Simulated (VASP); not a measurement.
# SnCl4 (P2_1/c) in VASP: electric field gradients with PBEsol

Aim: the electric field gradients of SnCl4 with PBEsol.

All numbers are computed with VASP 6.6.1; they aren't measurements. Logs are shortened: lines on timing, memory, paths and dates and some standing lists are left out, and cuts for length are marked.

## 1. The cell of the first run

It takes space group P2_1/c (No. 14, monoclinic). The conventional cell has a = 9.968 Å, b = 6.787 Å, c = 10.089 Å, α = 90.00°, β = 102.99°, γ = 90.00°. Sn (site symmetry 1) has 4 Cl at 2.30 Å within 3.0 Å. Cl (site symmetry 1) has 1 Sn at 2.30 Å within 3.0 Å. Within 3.0 Å of Cl (site symmetry 1) lie 1 Sn at 2.30 Å. Within 3.0 Å of Cl (site symmetry 1) lie 1 Sn at 2.30 Å. Within 3.0 Å of Cl (site symmetry 1) lie 1 Sn at 2.30 Å.

## 2. Electric field gradients, PBEsol

File INCAR:

```
PREC = Accurate
ENCUT = 520
EDIFF = 1E-8
ISMEAR = -1
SIGMA = 0.02
LREAL = Auto
LASPH = T
NELM = 100
ALGO = Normal
ISIF = 2
LWAVE = F
LCHARG = F
GGA = PS
LEFG = T
NBANDS = 100
```

File KPOINTS:

```
regular mesh
0
Gamma
  3 4 3
```

File POSCAR:

```
SnCl4
1.0
    9.9676988343      0.0000000000      0.0000000000
    0.0000000000      6.7873939900      0.0000000000
   -2.2679064968      0.0000000000      9.8305812528
Sn Cl
4 16
Direct
    0.2519097500      0.9240861200      0.1288593800
    0.7480902500      0.4240861200      0.3711406200
    0.7480902500      0.0759138800      0.8711406200
    0.2519097500      0.5759138800      0.6288593800
    0.3085503000      0.0837502000      0.9483257200
    0.6914497000      0.5837502000      0.5516742800
    0.6914497000      0.9162498000      0.0516742800
    0.3085503000      0.4162498000      0.4483257200
    0.4378740600      0.5728050700      0.8112046900
    0.5621259400      0.0728050700      0.6887953100
    0.5621259400      0.4271949300      0.1887953100
    0.4378740600      0.9271949300      0.3112046900
    0.1894002800      0.8951729800      0.5695413200
    0.8105997200      0.3951729800      0.9304586800
    0.8105997200      0.1048270200      0.4304586800
    0.1894002800      0.6048270200      0.0695413200
    0.0711048900      0.4156091900      0.6890900100
    0.9288951100      0.9156091900      0.8109099900
    0.9288951100      0.5843908100      0.3109099900
    0.0711048900      0.0843908100      0.1890900100
```

Potentials or basis: VASP PAW PBE potentials, release 64 (Sn_d, Cl).

Command:

```sh
> cat potpaw_PBE.64/Sn_d/POTCAR potpaw_PBE.64/Cl/POTCAR > POTCAR
> mpirun -np 1 vasp_std > vasp.out
```

OUTCAR:

```text
PREC = Accurate
   ENCUT = 520
   EDIFF = 1E-8
   ISMEAR = -1
   LREAL = Auto
   LASPH = T
   NELM = 100
   ISIF = 2
   GGA = PS

 ion  position               nearest neighbor table
   1  0.252  0.924  0.129-   5 2.30  16 2.30  12 2.30  20 2.30
   2  0.748  0.424  0.371-   6 2.30  15 2.30  11 2.30  19 2.30
   3  0.748  0.076  0.871-   7 2.30  14 2.30  10 2.30  18 2.30
   4  0.252  0.576  0.629-   8 2.30  13 2.30   9 2.30  17 2.30
   5  0.309  0.084  0.948-   1 2.30
   6  0.691  0.584  0.552-   2 2.30
   7  0.691  0.916  0.052-   3 2.30
   8  0.309  0.416  0.448-   4 2.30
   9  0.438  0.573  0.811-   4 2.30
  10  0.562  0.073  0.689-   3 2.30
[... 8 lines left out ...]
  19  0.929  0.584  0.311-   2 2.30
  20  0.071  0.084  0.189-   1 2.30

  LATTYP: Found a simple monoclinic cell.
 ALAT       =     9.9676988343
 B/A-ratio  =     0.6809389111
 C/A-ratio  =     1.0121485759
 COS(beta)  =    -0.2247946490

  Lattice vectors:

 A1 = (   9.9676988343,   0.0000000000,   0.0000000000)
 A2 = (   0.0000000000,   6.7873939900,   0.0000000000)
 A3 = (  -2.2679064968,   0.0000000000,   9.8305812528)

Analysis of symmetry for initial positions (statically):
=====================================================================
 Subroutine PRICEL returns:
 Original cell was already a primitive cell.

 Routine SETGRP: Setting up the symmetry group for a
 simple monoclinic supercell.

 Subroutine GETGRP returns: Found  4 space group operations
 (whereof  2 operations were pure point group operations)
 out of a pool of  4 trial point group operations.

The static configuration has the point symmetry S_2 .
 The point group associated with its full space group is C_2h.

Analysis of symmetry for dynamics (positions and initial velocities):
=====================================================================
 Subroutine PRICEL returns:
 Original cell was already a primitive cell.

 Routine SETGRP: Setting up the symmetry group for a
 simple monoclinic supercell.

 Subroutine GETGRP returns: Found  4 space group operations
 (whereof  2 operations were pure point group operations)
 out of a pool of  4 trial point group operations.

The dynamic configuration has the point symmetry S_2 .
 The point group associated with its full space group is C_2h.

 Subroutine INISYM returns: Found  4 space group operations
 (whereof  2 operations are pure point group operations),
 and found     1 'primitive' translations

----------------------------------------------------------------------------------------

                                     Primitive cell

  volume of cell :     665.0850

  direct lattice vectors                    reciprocal lattice vectors
     9.967698834  0.000000000  0.000000000     0.100324058  0.000000000  0.023144673
     0.000000000  6.787393990  0.000000000     0.000000000  0.147331951  0.000000000
    -2.267906497  0.000000000  9.830581253     0.000000000  0.000000000  0.101723385

  length of vectors
     9.967698834  6.787393990 10.088792180     0.102959179  0.147331951  0.101723385

  position of ions in fractional coordinates (direct lattice)
     0.251909750  0.924086120  0.128859380
     0.748090250  0.424086120  0.371140620
     0.748090250  0.075913880  0.871140620
     0.251909750  0.575913880  0.628859380
     0.308550300  0.083750200  0.948325720
     0.691449700  0.583750200  0.551674280
[... 12 lines left out ...]
     0.928895110  0.584390810  0.310909990
     0.071104890  0.084390810  0.189090010

  ion indices of the primitive-cell ions
   primitive index   ion index
                 1           1
                 2           2
                 3           3
                 4           4
                 5           5
                 6           6
[... 12 lines left out ...]
                19          19
                20          20

----------------------------------------------------------------------------------------
[... 65 lines left out ...]
   NFREE  =      0    steps in history (QN), initial steepest desc. (CG)
   ISIF   =      2    stress and relaxation
   ISYM   =      2    0-nonsym 1-usesym 2-fastsym
   POTIM  = 0.5000    time-step for ionic-motion
   TEBEG  =    0.0;   TEEND  =   0.0 temperature during run
   PSTRESS=    0.0 pullay stress
   NELECT =     168.0000    total number of electrons
   NUPDOWN=      -1.0000    fix difference up-down
   EMIN   =  10.00;   EMAX   =-10.00  energy-range for DOS
   EFERMI =   0.00;   METHOD = LEGACY
   ISMEAR =    -1;   SIGMA  =   0.02  broadening in eV -4-tet -1-fermi 0-gaus
   EFERMI_NEDOS =   21; number of points for ismear=-14 and -15
   IALGO  =     38    algorithm
   IMIX   =      4    mixing-type and parameters
     AMIX     =   0.40;   BMIX     =  1.00
     AMIX_MAG =   1.60;   BMIX_MAG =  1.00
  volume/ion in A,a.u.               =      33.25       224.41
  Fermi-wavevector in a.u.,A,eV,Ry     =   1.034869  1.955620 14.571222  1.070955
  Thomas-Fermi vector in A             =   2.169185
   LORBIT       =      0    0 simple, 1 ext, 2 COOP (PROOUT), +10 PAW based schemes
   GGA     = PS    functional components
   LHFCALC =     F    Hartree Fock is set to
   AEXX    =    0.0000 exact exchange contribution
   IVDW    =     0    specifies the selected vdW correction
   LEPSILON=     F    determine dielectric tensor
   LRPA    =     F    only Hartree local field effects (RPA)
 non-spin polarized calculation
  energy-cutoff  :      520.00
  volume of cell :      665.09
 maximum number of plane-waves:     17939
 NGX is ok and might be reduce to    80
   NGX = 37   NGY = 25   NGZ = 37

 number of electron     167.9999989 magnetization

 Free energy of the ion-electron system (eV)
  ---------------------------------------------------
  ext. energy  EPLUGINS =         0.00000000
  ---------------------------------------------------
  free energy    TOTEN  =       -66.87471875 eV

  energy without entropy =      -66.87471875  energy(sigma->0) =      -66.87471875

 E-fermi :  -0.8589     XC(G=0):  -7.5472

 val. band max:       -1.3892547600   @ k =   0.0000   0.0000   0.0000
 cond. band min:       2.0235899138   @ k =   0.0000   0.0000   0.0000
 fundamental gap:      3.4128446738
 Fermi energy:        -0.8589449517

 k-point     1 :       0.0000    0.0000    0.0000
  band No.  band energies     occupation
      1     -21.5276      2.00000
      2     -21.5275      2.00000
      3     -21.5270      2.00000
      4     -21.5270      2.00000
      5     -21.5261      2.00000
      6     -21.5260      2.00000
[... 1474 lines left out ...]
     95       5.4761      0.00000
     96       5.4761      0.00000
 [bands above 96 left out]

------------------------ aborting loop because EDIFF is reached ----------------------------------------

  FORCE on cell =-STRESS in cart. coord.  units (eV):
  Direction    XX          YY          ZZ          XY          YZ          ZX
  --------------------------------------------------------------------------------------
  -------------------------------------------------------------------------------------
  Total        0.3900087      0.4880894      0.4388062      0.0000000      0.0000000     -0.0885332
  in kB        0.9395235      1.1757982      1.0570760      0.0000000      0.0000000     -0.2132748
  external PRESSURE =       1.0574659 kB  Pullay stress =       0.0000000 kB

 VOLUME and BASIS-vectors are now :
 -----------------------------------------------------------------------------
  energy-cutoff  :      520.00
  volume of cell :      665.09
      direct lattice vectors                 reciprocal lattice vectors
     9.967698834  0.000000000  0.000000000     0.100324058  0.000000000  0.023144673
     0.000000000  6.787393990  0.000000000     0.000000000  0.147331951  0.000000000
    -2.267906497  0.000000000  9.830581253     0.000000000  0.000000000  0.101723385

 POSITION                                       TOTAL-FORCE (eV/Angst)
 -----------------------------------------------------------------------------------
      2.21872      6.27214      1.26676         0.023138     -0.000324     -0.007718
      6.61503      2.87844      3.64853        -0.023138     -0.000324      0.007718
      5.48107      0.51526      8.56382        -0.023138      0.000324      0.007718
      1.08477      3.90895      6.18205         0.023138      0.000324     -0.007718
      0.92482      0.56845      9.32259        -0.001334      0.008003     -0.007580
      5.64102      3.96214      5.42328         0.001334      0.008003      0.007580
[... 12 lines left out ...]
      8.55383      3.96649      3.05643         0.013402      0.004440     -0.001545
      0.27991      0.57279      1.85886        -0.013402      0.004440      0.001545
 -----------------------------------------------------------------------------------
    total drift:                                0.000000      0.000000     -0.000000

  FREE ENERGIE OF THE ION-ELECTRON SYSTEM (eV)
  ---------------------------------------------------
  free  energy   TOTEN  =       -66.8747187484 eV

  energy  without entropy=      -66.8747187484  energy(sigma->0) =      -66.87471875

 Electric field gradients (V/A^2)
---------------------------------------------------------------------
 ion       V_xx      V_yy      V_zz      V_xy      V_xz      V_yz
---------------------------------------------------------------------
   1       3.565    -3.053    -0.512    -4.158     1.142     0.087
   2       3.565    -3.053    -0.512     4.158     1.142    -0.087
   3       3.565    -3.053    -0.512    -4.158     1.142     0.087
   4       3.565    -3.053    -0.512     4.158     1.142    -0.087
   5     -59.123   -38.974    98.098    75.053  -122.604  -134.271
   6     -59.123   -38.974    98.098   -75.053  -122.604   134.271
[... 12 lines left out ...]
  19     138.794   -41.838   -96.956   146.086   -76.811   -44.417
  20     138.794   -41.838   -96.956  -146.086   -76.811    44.417
---------------------------------------------------------------------

 Electric field gradients after diagonalization (V/A^2)
 (convention: |V_zz| > |V_xx| > |V_yy|)
----------------------------------------------------------------------
 ion       V_xx      V_yy      V_zz     asymmetry (V_yy - V_xx)/ V_zz
----------------------------------------------------------------------
   1      -5.131    -0.597     5.728       0.792
   2      -5.131    -0.597     5.728       0.792
   3      -5.131    -0.597     5.728       0.792
   4      -5.131    -0.597     5.728       0.792
   5    -126.481  -121.189   247.670       0.021
   6    -126.481  -121.189   247.670       0.021
[... 12 lines left out ...]
  19    -123.769  -119.589   243.357       0.017
  20    -123.769  -119.589   243.357       0.017
----------------------------------------------------------------------

           NMR quadrupolar parameters

 Cq : quadrupolar parameter    Cq=e*Q*V_zz/h
 eta: asymmetry parameters     (V_yy - V_xx)/ V_zz
 Q  : nuclear electric quadrupole moment in mb (millibarn)
----------------------------------------------------------------------
 ion       Cq(MHz)       eta       Q (mb)
----------------------------------------------------------------------
   1       0.014       0.792       1.000
   2       0.014       0.792       1.000
   3       0.014       0.792       1.000
   4       0.014       0.792       1.000
   5       0.599       0.021       1.000
   6       0.599       0.021       1.000
[... 12 lines left out ...]
  19       0.588       0.017       1.000
  20       0.588       0.017       1.000
----------------------------------------------------------------------
```

It took 19 min on 1 thread of AMD EPYC 9R45 (Zen 5), shared host; peak memory 0.97 GiB.

What came out:

```
Free energy                             : -66.8747 eV
Pressure                                : 0.1 GPa
Largest force                           : 0.024 eV/Å
Band gap on the k mesh                  : 3.41 eV
Largest electric field gradient by atom : Sn +5.7; Cl +247.7, +246.6, +247.6, +243.4 (each value once) V/Å²
```

Forces in eV/Å, atoms in the order of the input:
```
Sn   0.023  0.000 -0.008
Sn  -0.023  0.000  0.008
Sn  -0.023  0.000  0.008
Sn   0.023  0.000 -0.008
Cl  -0.001  0.008 -0.008
Cl   0.001  0.008  0.008
Cl   0.001 -0.008  0.008
Cl  -0.001 -0.008 -0.008
Cl   0.003  0.000  0.009
Cl  -0.003  0.000 -0.009
Cl  -0.003  0.000 -0.009
Cl   0.003  0.000  0.009
Cl  -0.005  0.011 -0.001
Cl   0.005  0.011  0.001
Cl   0.005 -0.011  0.001
Cl  -0.005 -0.011 -0.001
Cl  -0.013 -0.004  0.002
Cl   0.013 -0.004 -0.002
Cl   0.013  0.004 -0.002
Cl  -0.013  0.004  0.002
```

Levels at points of the mesh, in eV from the valence-band top:
```tsv
k point	band 82	band 83	band 84	band 85	band 86	band 87
(0.00, 0.00, 0.00)	-0.06	-0.05	0.00	3.41	3.90	3.90
(0.00, 0.50, 0.00)	-0.09	-0.03	-0.03	3.80	3.80	3.95
```

Electric field gradients, principal values (V/Å²):
```
 atom     least    middle  greatest (by size)
 1 Sn    -0.597    -5.131               5.728
 2 Sn    -0.597    -5.131               5.728
 3 Sn    -0.597    -5.131               5.728
 4 Sn    -0.597    -5.131               5.728
 5 Cl  -121.189  -126.481             247.670
 6 Cl  -121.189  -126.481             247.670
 7 Cl  -121.189  -126.481             247.670
 8 Cl  -121.189  -126.481             247.670
 9 Cl  -121.969  -124.657             246.626
10 Cl  -121.969  -124.657             246.626
11 Cl  -121.969  -124.657             246.626
12 Cl  -121.969  -124.657             246.626
13 Cl  -122.620  -124.944             247.565
14 Cl  -122.620  -124.944             247.565
15 Cl  -122.620  -124.944             247.565
16 Cl  -122.620  -124.944             247.565
17 Cl  -119.589  -123.769             243.357
18 Cl  -119.589  -123.769             243.357
19 Cl  -119.589  -123.769             243.357
20 Cl  -119.589  -123.769             243.357
```

Caveat: without QUAD_EFG the Cq values of the log hold for a quadrupole moment of 1 mb, not for the nuclei; the PAW data sets were made with another functional, which shifts forces and pressure a little; spin-orbit coupling is left out, which moves the levels of the heavy elements.
